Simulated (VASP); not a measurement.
# Na2CrF4 (P2_1/c) in VASP: electric field gradients with PBEsol+U

Aim: the electric field gradients of Na2CrF4 with PBEsol+U.

Program: VASP 6.6.1. These are calculated values, not measurements. Logs are shortened: lines on timing, memory, paths and dates and some standing lists are left out, and cuts for length are marked.

### Step 1. The cell of the first run

Symmetry: P2_1/c, No. 14, monoclinic system. The conventional cell has a = 3.348 Å, b = 9.549 Å, c = 5.665 Å, α = 90.00°, β = 92.85°, γ = 90.00°. Cr (site symmetry -1) has 6 F at 1.99 to 2.43 Å within 2.6 Å. Na (site symmetry 1) has 7 F at 2.28 to 2.73 Å and 2 Na at 3.11 Å within 3.2 Å. Within 2.6 Å of F (site symmetry 1) lie 1 Cr at 1.99 Å and 4 Na at 2.31 to 2.43 Å. Within 2.6 Å of F (site symmetry 1) lie 2 Cr at 2.00 to 2.43 Å and 2 Na at 2.28 to 2.46 Å.

### Step 2. Electric field gradients, PBEsol+U, collinear spin, ferromagnetic start

Contents of INCAR:

```
PREC     = Accurate       # precision mode
ENCUT    = 520            # plane-wave cutoff, eV
EDIFF    = 1E-8           # SCF threshold, eV
ISMEAR   = -1             # smearing method
SIGMA    = 0.02           # smearing width, eV
LREAL    = False          # projectors in reciprocal space
LASPH    = True           # aspherical terms in the spheres
NELM     = 150            # most SCF steps
ALGO     = Normal         # electronic algorithm
ISIF     = 2              # what is computed and relaxed
LWAVE    = False          # write WAVECAR
LCHARG   = False          # write CHGCAR
ISPIN    = 2              # spin polarisation
MAGMOM   = 4 4 0 0 0 0 0 0 0 0 0 0 0 0 # initial moments
LORBIT   = 11             # projections on sites
LMAXMIX  = 4              # l up to which the mixer works
LDAU     = True           # DFT+U
LDAUTYPE = 2            
LDAUL    = 2 -1 -1        # shell
LDAUU    = 3.7 0 0        # U, eV
LDAUJ    = 0 0 0        
LDAUPRINT= 1            
GGA      = PS             # functional
LEFG     = True         
NBANDS   = 71             # bands
KPAR     = 4
```

Contents of KPOINTS:

```
Automatic mesh
0
Gamma
  6 2 4
```

Contents of POSCAR:

```
Na2CrF4
1.0
    3.3480000000      0.0000000000      0.0000000000
    0.0000000000      9.5490000000      0.0000000000
   -0.2816715830      0.0000000000      5.6579931176
Cr Na F
2 4 8
Direct
    0.0000000000      0.5000000000      0.5000000000
    0.0000000000      0.0000000000      0.0000000000
    0.5131238448      0.3174365238      0.9255103227
    0.4868761552      0.8174365238      0.5744896773
    0.4868761552      0.6825634762      0.0744896773
    0.5131238448      0.1825634762      0.4255103227
    0.0062708646      0.3073642261      0.6353283056
    0.9937291354      0.8073642261      0.8646716944
    0.9937291354      0.6926357739      0.3646716944
    0.0062708646      0.1926357739      0.1353283056
    0.5645085126      0.0494923482      0.7602359788
    0.4354914874      0.5494923482      0.7397640212
    0.4354914874      0.9505076518      0.2397640212
    0.5645085126      0.4505076518      0.2602359788
```

Potentials or basis: VASP PAW PBE potentials, release 64 (Cr_pv, Na_pv, F).

Run with:

```
$ cat potpaw_PBE.64/Cr_pv/POTCAR potpaw_PBE.64/Na_pv/POTCAR potpaw_PBE.64/F/POTCAR > POTCAR
$ mpirun -np 4 vasp_std > vasp.out
```

OUTCAR:

```text
PREC = Accurate
   ENCUT = 520
   EDIFF = 1E-8
   ISMEAR = -1
   LREAL = False
   LASPH = True
   NELM = 150
   ISIF = 2
   ISPIN = 2
   LORBIT = 11
   GGA = PS

 ion  position               nearest neighbor table
   1  0.000  0.500  0.500-   7 1.99   9 1.99  12 2.00  14 2.00  14 2.43  12 2.43
   2  0.000  0.000  0.000-   8 1.99  10 1.99  11 2.00  13 2.00  11 2.43  13 2.43
   3  0.513  0.317  0.926-  14 2.28   7 2.31  10 2.32
   4  0.487  0.817  0.574-  13 2.28   8 2.31   9 2.32
   5  0.487  0.683  0.074-  12 2.28   9 2.31   8 2.32
   6  0.513  0.183  0.426-  11 2.28  10 2.31   7 2.32
   7  0.006  0.307  0.635-   1 1.99   3 2.31   6 2.32
   8  0.994  0.807  0.865-   2 1.99   4 2.31   5 2.32
   9  0.994  0.693  0.365-   1 1.99   5 2.31   4 2.32
  10  0.006  0.193  0.135-   2 1.99   6 2.31   3 2.32
  11  0.565  0.049  0.760-   2 2.00   6 2.28   2 2.43
  12  0.435  0.549  0.740-   1 2.00   5 2.28   1 2.43
  13  0.435  0.951  0.240-   2 2.00   4 2.28   2 2.43
  14  0.565  0.451  0.260-   1 2.00   3 2.28   1 2.43

  LATTYP: Found a simple monoclinic cell.
 ALAT       =     3.3480000000
 B/A-ratio  =     2.8521505376
 C/A-ratio  =     1.6920549582
 COS(beta)  =    -0.0497213739

  Lattice vectors:

 A1 = (   3.3480000000,   0.0000000000,   0.0000000000)
 A2 = (   0.0000000000,   9.5490000000,   0.0000000000)
 A3 = (  -0.2816715830,   0.0000000000,   5.6579931176)

Analysis of symmetry for initial positions (statically):
=====================================================================
 Subroutine PRICEL returns:
 Original cell was already a primitive cell.

 Routine SETGRP: Setting up the symmetry group for a
 simple monoclinic supercell.

 Subroutine GETGRP returns: Found  4 space group operations
 (whereof  2 operations were pure point group operations)
 out of a pool of  4 trial point group operations.

The static configuration has the point symmetry S_2 .
 The point group associated with its full space group is C_2h.

Analysis of symmetry for dynamics (positions and initial velocities):
=====================================================================
 Subroutine PRICEL returns:
 Original cell was already a primitive cell.

 Routine SETGRP: Setting up the symmetry group for a
 simple monoclinic supercell.

 Subroutine GETGRP returns: Found  4 space group operations
 (whereof  2 operations were pure point group operations)
 out of a pool of  4 trial point group operations.

The dynamic configuration has the point symmetry S_2 .
 The point group associated with its full space group is C_2h.

Analysis of structural, dynamic, and magnetic symmetry:
=====================================================================
 Subroutine PRICEL returns:
 Original cell was already a primitive cell.

 Routine SETGRP: Setting up the symmetry group for a
 simple monoclinic supercell.

 Subroutine GETGRP returns: Found  4 space group operations
 (whereof  2 operations were pure point group operations)
 out of a pool of  4 trial point group operations.

The overall configuration has the point symmetry S_2 .
 The point group associated with its full space group is C_2h.

 Subroutine INISYM returns: Found  4 space group operations
 (whereof  2 operations are pure point group operations),
 and found     1 'primitive' translations

----------------------------------------------------------------------------------------

                                     Primitive cell

  volume of cell :     180.8863

  direct lattice vectors                    reciprocal lattice vectors
     3.348000000  0.000000000  0.000000000     0.298685783  0.000000000  0.014869459
     0.000000000  9.549000000  0.000000000     0.000000000  0.104723008  0.000000000
[... 3561 lines left out ...]
  -------------------------------------------------------------------------------------
  Total        0.1818526      0.1853376      0.2894736      0.0000000      0.0000000      0.7109676
  in kB        1.6107362      1.6416040      2.5639749      0.0000000      0.0000000      6.2973038
  external PRESSURE =       1.9387717 kB  Pullay stress =       0.0000000 kB

 VOLUME and BASIS-vectors are now :
 -----------------------------------------------------------------------------
  energy-cutoff  :      520.00
  volume of cell :      180.89
      direct lattice vectors                 reciprocal lattice vectors
     3.348000000  0.000000000  0.000000000     0.298685783  0.000000000  0.014869459
     0.000000000  9.549000000  0.000000000     0.000000000  0.104723008  0.000000000
    -0.281671583  0.000000000  5.657993118     0.000000000  0.000000000  0.176741113

 POSITION                                       TOTAL-FORCE (eV/Angst)
 -----------------------------------------------------------------------------------
     -0.14084      4.77450      2.82900        -0.000000      0.000000      0.000000
      0.00000      0.00000      0.00000        -0.000000      0.000000      0.000000
      1.45725      3.03120      5.23653         0.001317      0.015202     -0.000655
      1.46824      7.80570      3.25046        -0.001317      0.015202      0.000655
      1.60908      6.51780      0.42146        -0.001317     -0.015202      0.000655
      1.59808      1.74330      2.40753         0.001317     -0.015202     -0.000655
     -0.15796      2.93502      3.59468        -0.001435     -0.113560      0.039574
      3.08345      7.70952      4.89231         0.001435     -0.113560     -0.039574
      3.22429      6.61398      2.06331         0.001435      0.113560     -0.039574
     -0.01712      1.83948      0.76569        -0.001435      0.113560      0.039574
      1.67584      0.47260      4.30141        -0.119742      0.009732     -0.078026
      1.24965      5.24710      4.18558         0.119742      0.009732      0.078026
      1.39049      9.07640      1.35658         0.119742     -0.009732      0.078026
      1.81667      4.30190      1.47241        -0.119742     -0.009732     -0.078026
 -----------------------------------------------------------------------------------
    total drift:                               -0.000000      0.000000      0.000000

  FREE ENERGIE OF THE ION-ELECTRON SYSTEM (eV)
  ---------------------------------------------------
  free  energy   TOTEN  =       -74.0565545327 eV

  energy  without entropy=      -74.0565545327  energy(sigma->0) =      -74.05655453

 Electric field gradients (V/A^2)
---------------------------------------------------------------------
 ion       V_xx      V_yy      V_zz      V_xy      V_xz      V_yz
---------------------------------------------------------------------
   1     -15.246    18.553    -3.306    12.587    24.834    -5.592
   2     -15.246    18.553    -3.306   -12.587    24.834     5.592
   3       0.944     3.936    -4.880     1.967    -4.162    -0.183
   4       0.944     3.936    -4.880    -1.967    -4.162     0.183
   5       0.944     3.936    -4.880     1.967    -4.162    -0.183
   6       0.944     3.936    -4.880    -1.967    -4.162     0.183
   7     -15.688    29.494   -13.805    -2.886    -3.132   -20.692
   8     -15.688    29.494   -13.805     2.886    -3.132    20.692
   9     -15.688    29.494   -13.805    -2.886    -3.132   -20.692
  10     -15.688    29.494   -13.805     2.886    -3.132    20.692
  11      14.964   -25.203    10.239    -8.954    24.836   -11.779
  12      14.964   -25.203    10.239     8.954    24.836    11.779
  13      14.964   -25.203    10.239    -8.954    24.836   -11.779
  14      14.964   -25.203    10.239     8.954    24.836    11.779
---------------------------------------------------------------------

 Electric field gradients after diagonalization (V/A^2)
 (convention: |V_zz| > |V_xx| > |V_yy|)
----------------------------------------------------------------------
 ion       V_xx      V_yy      V_zz     asymmetry (V_yy - V_xx)/ V_zz
----------------------------------------------------------------------
   1      23.269    14.712   -37.982       0.225
   2      23.269    14.712   -37.982       0.225
   3       5.426     1.673    -7.100       0.529
   4       5.426     1.673    -7.100       0.529
   5       5.426     1.673    -7.100       0.529
   6       5.426     1.673    -7.100       0.529
   7     -24.016   -13.819    37.835       0.269
   8     -24.016   -13.819    37.835       0.269
   9     -24.016   -13.819    37.835       0.269
  10     -24.016   -13.819    37.835       0.269
  11     -28.831   -11.934    40.765       0.414
  12     -28.831   -11.934    40.765       0.414
  13     -28.831   -11.934    40.765       0.414
  14     -28.831   -11.934    40.765       0.414
----------------------------------------------------------------------

           NMR quadrupolar parameters

 Cq : quadrupolar parameter    Cq=e*Q*V_zz/h
 eta: asymmetry parameters     (V_yy - V_xx)/ V_zz
 Q  : nuclear electric quadrupole moment in mb (millibarn)
----------------------------------------------------------------------
 ion       Cq(MHz)       eta       Q (mb)
----------------------------------------------------------------------
   1      -0.092       0.225       1.000
   2      -0.092       0.225       1.000
   3      -0.017       0.529       1.000
   4      -0.017       0.529       1.000
   5      -0.017       0.529       1.000
   6      -0.017       0.529       1.000
   7       0.091       0.269       1.000
   8       0.091       0.269       1.000
   9       0.091       0.269       1.000
  10       0.091       0.269       1.000
  11       0.099       0.414       1.000
  12       0.099       0.414       1.000
  13       0.099       0.414       1.000
  14       0.099       0.414       1.000
----------------------------------------------------------------------

 total charge

# of ion       s       p       d       tot
------------------------------------------
    1        0.216   6.189   4.143  10.548
    2        0.216   6.189   4.143  10.548
    3        0.042   5.987   0.000   6.029
    4        0.042   5.987   0.000   6.029
    5        0.042   5.987   0.000   6.029
    6        0.042   5.987   0.000   6.029
    7        1.729   4.373   0.000   6.101
    8        1.729   4.373   0.000   6.101
    9        1.729   4.373   0.000   6.101
   10        1.729   4.373   0.000   6.101
   11        1.730   4.358   0.000   6.089
   12        1.730   4.358   0.000   6.089
   13        1.730   4.358   0.000   6.089
   14        1.730   4.358   0.000   6.089
--------------------------------------------------
tot         14.436  71.251   8.286  93.972

 magnetization (x)

# of ion       s       p       d       tot
------------------------------------------
    1        0.059   0.021   3.686   3.766
    2        0.059   0.021   3.686   3.766
    3        0.000   0.000   0.000   0.001
    4        0.000   0.000   0.000   0.001
    5        0.000   0.000   0.000   0.001
    6        0.000   0.000   0.000   0.001
    7       -0.000   0.000   0.000  -0.000
    8       -0.000   0.000   0.000  -0.000
    9       -0.000   0.000   0.000  -0.000
   10       -0.000   0.000   0.000  -0.000
   11        0.002   0.014   0.000   0.016
   12        0.002   0.014   0.000   0.016
   13        0.002   0.014   0.000   0.016
   14        0.002   0.014   0.000   0.016
--------------------------------------------------
tot          0.129   0.096   7.373   7.598
```

Wall time 2.1 min (4 MPI ranks of Intel Xeon 6975P-C (Granite Rapids), shared host); peak memory 0.67 GiB.

Results:

| Item | Value |
| --- | --- |
| Free energy | -74.0566 eV |
| Pressure | 0.2 GPa |
| Largest force | 0.143 eV/Å |
| Band gap on the k mesh | 2.45 eV (least direct gap 2.49 eV) |
| Net moment | 8.00 μB per cell |
| Site moments | Cr +3.77; Na +0.00; F -0.00, +0.02 (each value once) μB |
| Largest electric field gradient by atom | Cr -38.0; Na -7.1; F +37.8, +40.8 (each value once) V/Å² |
| Valence electrons inside the program's atomic spheres | Cr 10.55; Na 6.03; F 6.10, 6.09 (each value once) |

Forces on the atoms (eV/Å):
```
Cr   0.000  0.000  0.000
Cr   0.000  0.000  0.000
Na   0.001  0.015 -0.001
Na  -0.001  0.015  0.001
Na  -0.001 -0.015  0.001
Na   0.001 -0.015 -0.001
F   -0.001 -0.114  0.040
F    0.001 -0.114 -0.040
F    0.001  0.114 -0.040
F   -0.001  0.114  0.040
F   -0.120  0.010 -0.078
F    0.120  0.010  0.078
F    0.120 -0.010  0.078
F   -0.120 -0.010 -0.078
```

Stress tensor (GPa, compression positive):
```
0.16 0.00 0.63
0.00 0.16 0.00
0.63 0.00 0.26
```

Levels at points of the mesh, in eV from the valence-band top:
Spin up:
| k point | band 55 | band 56 | band 57 | band 58 | band 59 | band 60 | band 61 | band 62 |
| --- | --- | --- | --- | --- | --- | --- | --- | --- |
| (0.00, 0.00, 0.00) | -0.87 | -0.82 | -0.11 | -0.03 | 2.45 | 3.16 | 3.48 | 4.72 |
| (0.50, 0.00, 0.00) | -0.87 | -0.87 | -0.01 | 0.00 | 3.36 | 3.53 | 6.25 | 6.56 |
| (0.00, 0.50, 0.00) | -0.85 | -0.85 | -0.07 | -0.07 | 3.03 | 3.03 | 3.48 | 3.48 |
| (0.50, 0.50, 0.00) | -0.87 | -0.87 | -0.01 | -0.01 | 3.44 | 3.44 | 6.49 | 6.49 |
| (0.00, 0.00, 0.50) | -0.85 | -0.85 | -0.03 | -0.03 | 3.38 | 3.38 | 4.08 | 4.08 |
| (0.50, 0.00, 0.50) | -0.87 | -0.87 | -0.06 | -0.06 | 3.44 | 3.44 | 6.69 | 6.69 |
| (0.00, 0.50, 0.50) | -0.85 | -0.85 | -0.04 | -0.04 | 3.37 | 3.37 | 4.50 | 4.50 |
| (0.50, 0.50, 0.50) | -0.87 | -0.87 | -0.06 | -0.06 | 3.45 | 3.45 | 6.71 | 6.71 |
Spin down:
| k point | band 46 | band 47 | band 48 | band 49 | band 50 | band 51 | band 52 | band 53 | band 54 | band 55 |
| --- | --- | --- | --- | --- | --- | --- | --- | --- | --- | --- |
| (0.00, 0.00, 0.00) | -4.07 | -4.04 | -3.95 | -3.85 | -3.82 | 2.52 | 3.92 | 5.00 | 5.04 | 5.15 |
| (0.50, 0.00, 0.00) | -4.29 | -4.09 | -4.08 | -4.01 | -3.78 | 5.09 | 5.12 | 5.16 | 5.19 | 5.26 |
| (0.00, 0.50, 0.00) | -4.15 | -4.00 | -4.00 | -3.89 | -3.89 | 3.10 | 3.10 | 4.99 | 4.99 | 5.45 |
| (0.50, 0.50, 0.00) | -4.22 | -4.14 | -4.14 | -3.92 | -3.92 | 5.12 | 5.12 | 5.22 | 5.22 | 5.40 |
| (0.00, 0.00, 0.50) | -4.09 | -4.04 | -4.04 | -3.88 | -3.88 | 4.18 | 4.18 | 4.98 | 4.98 | 5.12 |
| (0.50, 0.00, 0.50) | -4.30 | -4.19 | -4.19 | -3.94 | -3.94 | 5.11 | 5.11 | 5.26 | 5.26 | 5.57 |
| (0.00, 0.50, 0.50) | -4.10 | -3.97 | -3.97 | -3.91 | -3.91 | 4.41 | 4.41 | 4.70 | 4.70 | 5.05 |
| (0.50, 0.50, 0.50) | -4.30 | -4.12 | -4.12 | -4.04 | -4.04 | 5.10 | 5.10 | 5.24 | 5.24 | 5.58 |

Electric field gradients, principal values (V/Å²):
```
atom    least   middle  greatest (by size)
1 Cr   14.712   23.269             -37.982
2 Cr   14.712   23.269             -37.982
3 Na    1.673    5.426              -7.100
4 Na    1.673    5.426              -7.100
5 Na    1.673    5.426              -7.100
6 Na    1.673    5.426              -7.100
 7 F  -13.819  -24.016              37.835
 8 F  -13.819  -24.016              37.835
 9 F  -13.819  -24.016              37.835
10 F  -13.819  -24.016              37.835
11 F  -11.934  -28.831              40.765
12 F  -11.934  -28.831              40.765
13 F  -11.934  -28.831              40.765
14 F  -11.934  -28.831              40.765
```

Eigenvalues of the final occupation matrices:
| site | spin | trace | eigenvalues |
| --- | --- | --- | --- |
| site 1 d | 1 | 3.93 | 0.17 0.93 0.94 0.94 0.95 |
| site 1 d | 2 | 0.24 | 0.02 0.02 0.03 0.05 0.13 |
| site 2 d | 1 | 3.93 | 0.17 0.93 0.94 0.94 0.95 |
| site 2 d | 2 | 0.24 | 0.02 0.02 0.03 0.05 0.13 |

Caveat: without QUAD_EFG the Cq values of the log hold for a quadrupole moment of 1 mb, not for the nuclei; the PAW data sets were made with another functional, which shifts forces and pressure a little; only a ferromagnetic start was run, and an antiferromagnetic order may lie lower in energy.
